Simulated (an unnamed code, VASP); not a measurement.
**Cross-check of CuSe2 between VASP and the unnamed code**

Aim: how closely do two programs agree when they are given the same cell, functional and k mesh? Of the first pair: The structure shown is the start of the unnamed-code relaxation below; VASP solves that cell, so the two are compared at the walk's first step.

Main program and level: unnamed code; plane waves, with VASP 6.6.1 beside it; RPBE.

## Step 1: The structure

The cell holds 3 atoms: 2 Se and 1 Cu. Its edges and angles: a = 3.677 Å, b = 3.677 Å, c = 28.958 Å, α = 90.0°, β = 90.0°, γ = 120.0°. Vacuum lies along c. The height across the vacuum is the one that the program set for its solve, not the one typed.

## Step 2: unnamed code: relaxation, RPBE

The unnamed code runs on its default PAW (the set named soft_2) files.

The two programs are compared at the cell with which this relaxation starts, whose forces are those of its first step.

input.yaml reads:

```yaml
crystal:
  lattice:
    - [3.6766032318, -2.9e-09, 0.0]
    - [-1.8383016134, 3.1840317999, 0.0]
    - [0.0, 0.0, 18.80137637]
  atoms:
    - { symbol: Se, position: [0.0, 0.0, 0.56858312] }
    - { symbol: Se, position: [0.6666666667, 0.3333333333, 0.43141688] }
    - { symbol: Cu, position: [0.3333333333, 0.6666666667, 0.5] }
  periodic: [true, true, false]
kpoints:
  mp_grid: { grid: [7, 7, 1] }
scf:
  occupations: { method: fermi_dirac, width: 0.05 }
hamiltonian:
  xc: rpbe
output:
  forces: true
  stress: true
  write_density: true
  write_potential: true
  elf: true
  volumetric_format: npy
relax:
  f_tol: 0.02
  max_steps: 50
  cell: {}
```

Command:

```console
> dft run input.yaml --threads 1 --pin off --max-ram 4096MiB --backend cpu --events-out ev --progress --plain --runs-dir out
```

Numbers of over 12 decimals in the logs are rounded to 6 here.

Output:

```text
Warning: crystal.periodic: the lattice vector that does not repeat stood 0.000° off the slab's normal, 18.801 Å along it as the deck builds it. The run solves the slab on a vector along the normal, 28.958 Å long, with every atom where it was (on the deck's vector they left 16.22 Å outside them, and the widest stretch free of ions among them is 1.29 Å). A fractional position that the run reports is one of the run's ce [...]
crystal.periodic: the lattice vector that does not repeat stood 0.000° off the slab's normal, 18.801 Å along it as the deck builds it. The run solves the slab on a vector along the normal, 28.958 Å long, with every atom where it was (on the deck's vector they left 16.22 Å outside them, and the widest stretch free of ions among them is 1.29 Å). A fractional position that the run reports is one of the run's cell, which [...]
Engine: dft, aarch64-unknown-linux-gnu
Pseudopotentials: kind: paw
Pseudopotential: Se, paw, valence charge 16, recommended cutoff 420 eV (normal), Se.paw
Pseudopotential: Cu, paw, valence charge 19, recommended cutoff 420 eV (normal), Cu.paw
Functional definition: RPBE
  parameter kappa = 0.804
  parameter beta = 0.066725
  exchange = rpbe_x(kappa = kappa, mu = beta*pi^2/3)
  correlation = pbe_c(beta = beta)
Crystal: 3 atoms, lattice volume = 338.993 Å³
Basis set: ecut = 420 eV, 6589 PW (Γ), exchange–correlation on 50×50×400 points (8 copies of the dense FFT grid, shifted against one another)
Bands: 31, of which v1, the nominal top of the filled ones, is band 26 counted from 1 (25 counted from 0)
Symmetry: 12 space group operations
Space group: P-3m1 (ITA 164), of the structure as read, at distance tolerance 7.0e-5 Å
k-points: 8 of 49
Non-local potential: Se, projectors of the file, l = 0: 2, l = 1: 2, l = 2: 3, l = 3: 1
Non-local potential: Cu, projectors of the file, l = 0: 3, l = 1: 2, l = 2: 3, l = 3: 1
PAW form: soft (Blöchl's): semilocal exchange-correlation on the pseudo side does not see the compensation charge
PAW frozen core: Se, regenerated for the run's functional, and the local potential with it (the file was generated under x = pbe(κ = 0.804, μ = 0.219515), c = pbe(β = 0.066725))
PAW frozen core: Cu, regenerated for the run's functional, and the local potential with it (the file was generated under x = pbe(κ = 0.804, μ = 0.219515), c = pbe(β = 0.066725))
PAW one-centre angular grid: Se, 590 points (default); XC on 64 Gauss nodes
PAW one-centre angular grid: Cu, 590 points (default); XC on 64 Gauss nodes
Initial density: superposition of atomic densities (neutral atoms: chi_scale 0, normalization atom), corrected by the library's trained network
Initial wavefunctions: pseudopotential atomic-orbital guess
Functional: x = rpbe, c = pbe(β = 0.066725)
[...]
SCF iter   3: F=—  HF=-17580.096334 eV  |F-HF|=—  |Δ(HF+E_count)|=   5.19e-5  Δρ=6.61e-5  dr2=2.11e-5  ethr=9.79e-8  ⟨swp⟩=3.5  Hψ=500  notcnv=0
SCF iter   4: F=—  HF=-17580.096346 eV  |F-HF|=—  |Δ(HF+E_count)|=   1.23e-5  Δρ=2.74e-5  dr2=2.76e-6  ethr=4.14e-8  ⟨swp⟩=2.5  Hψ=351  notcnv=0
SCF iter   5: F=-17580.096345 eV  HF=-17580.096345 eV  |F-HF|=6.06e-8  |Δ(HF+E_count)|=   9.63e-7  Δρ=9.53e-6  dr2=2.21e-7  ethr=4.44e-10  ⟨swp⟩=11.2  Hψ=2368  notcnv=0
SCF 5 converged in 5 iterations: F = -17580.096345 eV  dr2 = 2.21e-7
relax step   5: F+E_penalty+E_count = -17580.09634490 eV  Δ(F+E_penalty+E_count) = -7.486e-4 eV  max|allowed force component| = 2.137e-2 eV/Å  Δτ_max = 0.0131 Å  P = -0.046 N/m  Ω = 316.709 Å³  energy of the carried Pulay correction = +8.368e-4 eV  fix = [c, alpha, beta]  reactions: c -0.000 N/m  (5 SCF iters, dr2 threshold 2.26e-7 eV, accepted)
[...]
relax step   6: F+E_penalty+E_count = -17580.09640840 eV  Δ(F+E_penalty+E_count) = -6.350e-5 eV  max|allowed force component| = 4.697e-3 eV/Å  Δτ_max = 0.0058 Å  P = +0.014 N/m  Ω = 317.186 Å³  energy of the carried Pulay correction = +8.183e-4 eV  fix = [c, alpha, beta]  reactions: c +0.000 N/m  (5 SCF iters, dr2 threshold 2.85e-8 eV, accepted)
[...]
relax step   7: F+E_penalty+E_count = -17580.09546436 eV  Δ(F+E_penalty+E_count) = +9.440e-4 eV  max|allowed force component| = 4.714e-3 eV/Å  Δτ_max = 0.0000 Å  P = +0.019 N/m  Ω = 317.186 Å³  fix = [c, alpha, beta]  reactions: c +0.000 N/m  stress off target by 1.93e-2 N/m on what of the cell is left free  SCF on the basis re-selected at this cell (its energy is not comparable with the rows above)  (9 SCF iters)
basis re-selected at this cell: Δ(F+E_penalty+E_count) = +9.440e-4 eV, ΔP = +0.005 N/m vs the last step (what re-selecting the basis moved, of the pressure what is left beyond the Pulay correction that the steps carried, after the strain that the cell walked since its last selection, with what the two solves' SCF thresholds leave and, on support functions, any second-order correction that the steps lacked; it is no measure of the basis error at this ecutwfc). The dense FFT grid was sized anew with the basis: this SCF ran on 24×24×200 points, the steps before it on 25×25×200, so part of this shift can come from that change (see relax.cell in the input reference). [rest of the remark cut]
SCF converged after 9 iterations
Free energy (F): -17580.095464 eV
Harris-Foulkes:  -17580.095464 eV  (|F-HF|=1.02e-10)
Internal energy: -17580.068073 eV  (E = F + TS)
E sigma→0 (E₀):  -17580.081769 eV
Entropy (-TS):   -0.027391 eV (-9.130 meV/atom)
Fermi energy:    -5.317059 eV
--- Per-component energies (eV) ---
  E_band       = -1986.691618
  E_kinetic    = 530.971129
  E_local      = -135561.170102  (includes V_loc(G=0)·N_el)
  E_nonlocal   = -808.230128
  E_hartree    = 67081.819226
  E_xc         = -296.077261
  E_vxc        = -308.536783  (∫ρ·V_xc dr)
  E_paw        = -5498.359432  (= ΣΔE_a)
  E_vpaw       = -3.363300  (= ΣTr[D̂ρ^β])
  E_aug_tail   = -0.000898  (compensation charges beyond the density's cutoff)
  E_ewald      = 56971.570852
  E_core_change = -0.591459  (= ΣΔE_core)
  E_smearing   = -0.027391  (= −TS)
  E_closure    = 0.000000  (closes the sum)
  Σ components = -17580.095464   (vs F -17580.095464, Δ=0.00e0)
--- Forces (eV/Å), atoms counted from 1 ---
  atom   1  Se     0.00000000     0.00000000     0.00471409
  atom   2  Se    -0.00000000    -0.00000000    -0.00471409
  atom   3  Cu     0.00000000    -0.00000000     0.00000000
  max |Σ_I F_I| component: 4.63e-18 eV/Å
--- 2D stress c σ (N/m, compression-positive) ---
        0.019291       0.000000      -0.000000
        0.000000       0.019291      -0.000000
       -0.000000      -0.000000       0.000000
  P = ½ c Tr σ = 0.0193 N/m
--- Band table (eV; the first three rows and the last of 8) ---
  k-point 0: bands = [... 22 lower, -6.3830, -5.0979, -5.0979, -4.2764, -4.2764, -1.0245, -0.4469, 0.3274, ... 1 higher]
  k-point 1: bands = [... 22 lower, -6.3153, -6.0784, -5.5047, -5.2433, -4.3468, -0.5200, -0.1852, 0.7911, ... 1 higher]
  k-point 2: bands = [... 22 lower, -7.5878, -6.7398, -6.3028, -5.4747, -4.5061, -0.4281, 0.4081, 0.5826, ... 1 higher]
  k-point 7: bands = [... 22 lower, -8.2670, -7.8045, -7.3928, -5.6891, -5.1607, -0.0803, 1.4409, 2.5717, ... 1 higher]
  the weakly bound empty levels are not read free of the cell's end (no_gap_told)
--- Relaxed structure (6 steps of the walk, 6 accepted, 1 SCFs on fresh bases) ---
  F+E_penalty+E_count = -17580.09546436 eV   max|allowed force component| = 4.714e-3 eV/Å   (the final SCF, on the basis selected at the relaxed cell)
  cell:  # Å, volume = 317.1860 Å³
    - [3.556384, -2.798767111281789e-9, 0]
    - [-1.778192, 3.079919, 0]
    - [0, 0, 28.957828]
  atoms:
    - { symbol: Se, position: [-1.2978593068874755e-18, 1.297859306887478e-18, 0.373019] }
    - { symbol: Se, position: [0.666667, 0.333333, 0.276249] }
    - { symbol: Cu, position: [0.333333, 0.666667, 0.324634] }
```

It took 41 s on 1 thread of Arm Neoverse V1, shared host; peak memory 0.52 GiB.

Reading the cycles: dr2 is the Hartree energy of the density residual (eV), the measure of convergence; HF is the Harris–Foulkes estimate of the energy, which meets the free energy F at convergence.

## Step 3: VASP: single point, RPBE, start cell, pair 1

The same cell, functional, mesh and smearing now go to VASP, with its own data sets.

Lines of VASP's logs that name or quote its potential files are left out.

INCAR reads:

```
SYSTEM = CuSe2
PREC = Accurate
ENCUT = 520
EDIFF = 1E-06
NELM = 120
ISMEAR = -1
SIGMA = 0.05
LREAL = .FALSE.
ALGO = Normal
GGA = RP
NBANDS = 17
LASPH = .TRUE.
LORBIT = 11
LWAVE = .FALSE.
LCHARG = .FALSE.
ISIF = 2
LDIPOL = .TRUE.
IDIPOL = 3
DIPOL = 0.5 0.5 0.325
LVHAR = .TRUE.
GGA_COMPAT = .FALSE.
NELMDL = -8
```

POSCAR reads:

```
CuSe2
1.0
    3.6766030000      0.0000000000      0.0000000000
   -1.8383020000      3.1840320000      0.0000000000
    0.0000000000      0.0000000000     28.9578280000
Se Cu
2 1
Direct
    0.0000000000      0.0000000000      0.3691625283
    0.6666668480      0.3333333333      0.2801049512
    0.3333334240      0.6666666667      0.3246337398
```

KPOINTS reads:

```
Automatic mesh
0
Gamma
7 7 1
0 0 0
```

PAW data sets: Se and Cu (PBE family, release 64).

Command:

```console
> mpirun -np 1 vasp_std
```

Output:

```text
[banner, memory and clock lines left out]
running    1 mpi-ranks, on    1 nodes
 distrk:  each k-point on    1 cores,    1 groups
 distr:  one band on    1 cores,    1 groups

 POSCAR found type information on POSCAR SeCu
 POSCAR found :  2 types and       3 ions
|                                                                             |
|               ----> ADVICE to this user running VASP <----                  |
|                                                                             |
|     You enforced a specific xc type in the INCAR file but a different       |
|     [... a line on the potential file left out ...]
|     I HOPE YOU KNOW WHAT YOU ARE DOING!                                     |
|                                                                             |

 LDA part: xc-table for (Slater+PW92), standard interpolation
 POSCAR, INCAR and KPOINTS ok, starting setup
 FFT: planning ... GRIDC
 FFT: planning ... GRID_SOFT
 FFT: planning ... GRID
 WAVECAR not read
 entering main loop
       N       E                     dE             d eps       ncg     rms          rms(c)
DAV:   1     0.177559814363E+03    0.17756E+03   -0.68812E+03   272   0.946E+02
DAV:   2     0.127281147283E+02   -0.16483E+03   -0.15388E+03   337   0.221E+02
DAV:   3    -0.106029451308E+02   -0.23331E+02   -0.22010E+02   356   0.827E+01
DAV:   4    -0.119372386529E+02   -0.13343E+01   -0.13195E+01   360   0.299E+01
DAV:   5    -0.119731780723E+02   -0.35939E-01   -0.35793E-01   400   0.368E+00
DAV:   6    -0.119740508743E+02   -0.87280E-03   -0.87272E-03   384   0.679E-01
DAV:   7    -0.119740836292E+02   -0.32755E-04   -0.32755E-04   406   0.888E-02
DAV:   8    -0.119740845549E+02   -0.92566E-06   -0.92546E-06   336   0.133E-02    0.173E+01
DAV:   9    -0.178917036035E+02   -0.59176E+01   -0.74241E+01   300   0.290E+02    0.161E+01
DAV:  10    -0.992119718658E+01    0.79705E+01   -0.18893E+01   353   0.130E+02    0.670E+00
DAV:  11    -0.922618886851E+01    0.69501E+00   -0.65695E+00   386   0.752E+01    0.452E+00
DAV:  12    -0.913797641332E+01    0.88212E-01   -0.27334E+00   379   0.478E+01    0.211E+00
DAV:  13    -0.907574862083E+01    0.62228E-01   -0.25711E-01   364   0.159E+01    0.333E-01
DAV:  14    -0.908350216584E+01   -0.77535E-02   -0.35835E-02   417   0.394E+00    0.714E-01
[...]
DAV:  20    -0.907657240038E+01   -0.33630E-04   -0.12095E-05   334   0.305E-02    0.652E-03
DAV:  21    -0.907661475224E+01   -0.42352E-04   -0.10606E-05   276   0.588E-02    0.795E-03
DAV:  22    -0.907662191931E+01   -0.71671E-05   -0.13879E-06   295   0.223E-02    0.427E-03
DAV:  23    -0.907663210586E+01   -0.10187E-04   -0.13879E-06   238   0.181E-02    0.433E-04
DAV:  24    -0.907663371030E+01   -0.16044E-05   -0.22206E-07   310   0.425E-03    0.493E-04
DAV:  25    -0.907663548492E+01   -0.17746E-05   -0.10329E-07   276   0.767E-03    0.912E-04
DAV:  26    -0.907663768026E+01   -0.21953E-05   -0.21727E-07   272   0.141E-02    0.925E-04
DAV:  27    -0.907663817115E+01   -0.49088E-06   -0.80667E-08   295   0.968E-03
   1 F= -.90766382E+01 E0= -.90560794E+01  d E =-.411176E-01
```

(Part 1 of 2 ends here.)

[Lines on the potential files, build, host, timing and source positions are cut from VASP's logs without a mark.]

[Logs are printed without paths, hosts, clocks, repeated set-up lines and the standing remarks that a program may print on its own settings, such as how far it seeks lower states.]

[Hosts, paths, dates, database ids (printed as entryN), source tags and the programs' standing remarks are cut or masked in the printed files.]

[VASP runs that did not converge can be left out without a line of their own.]
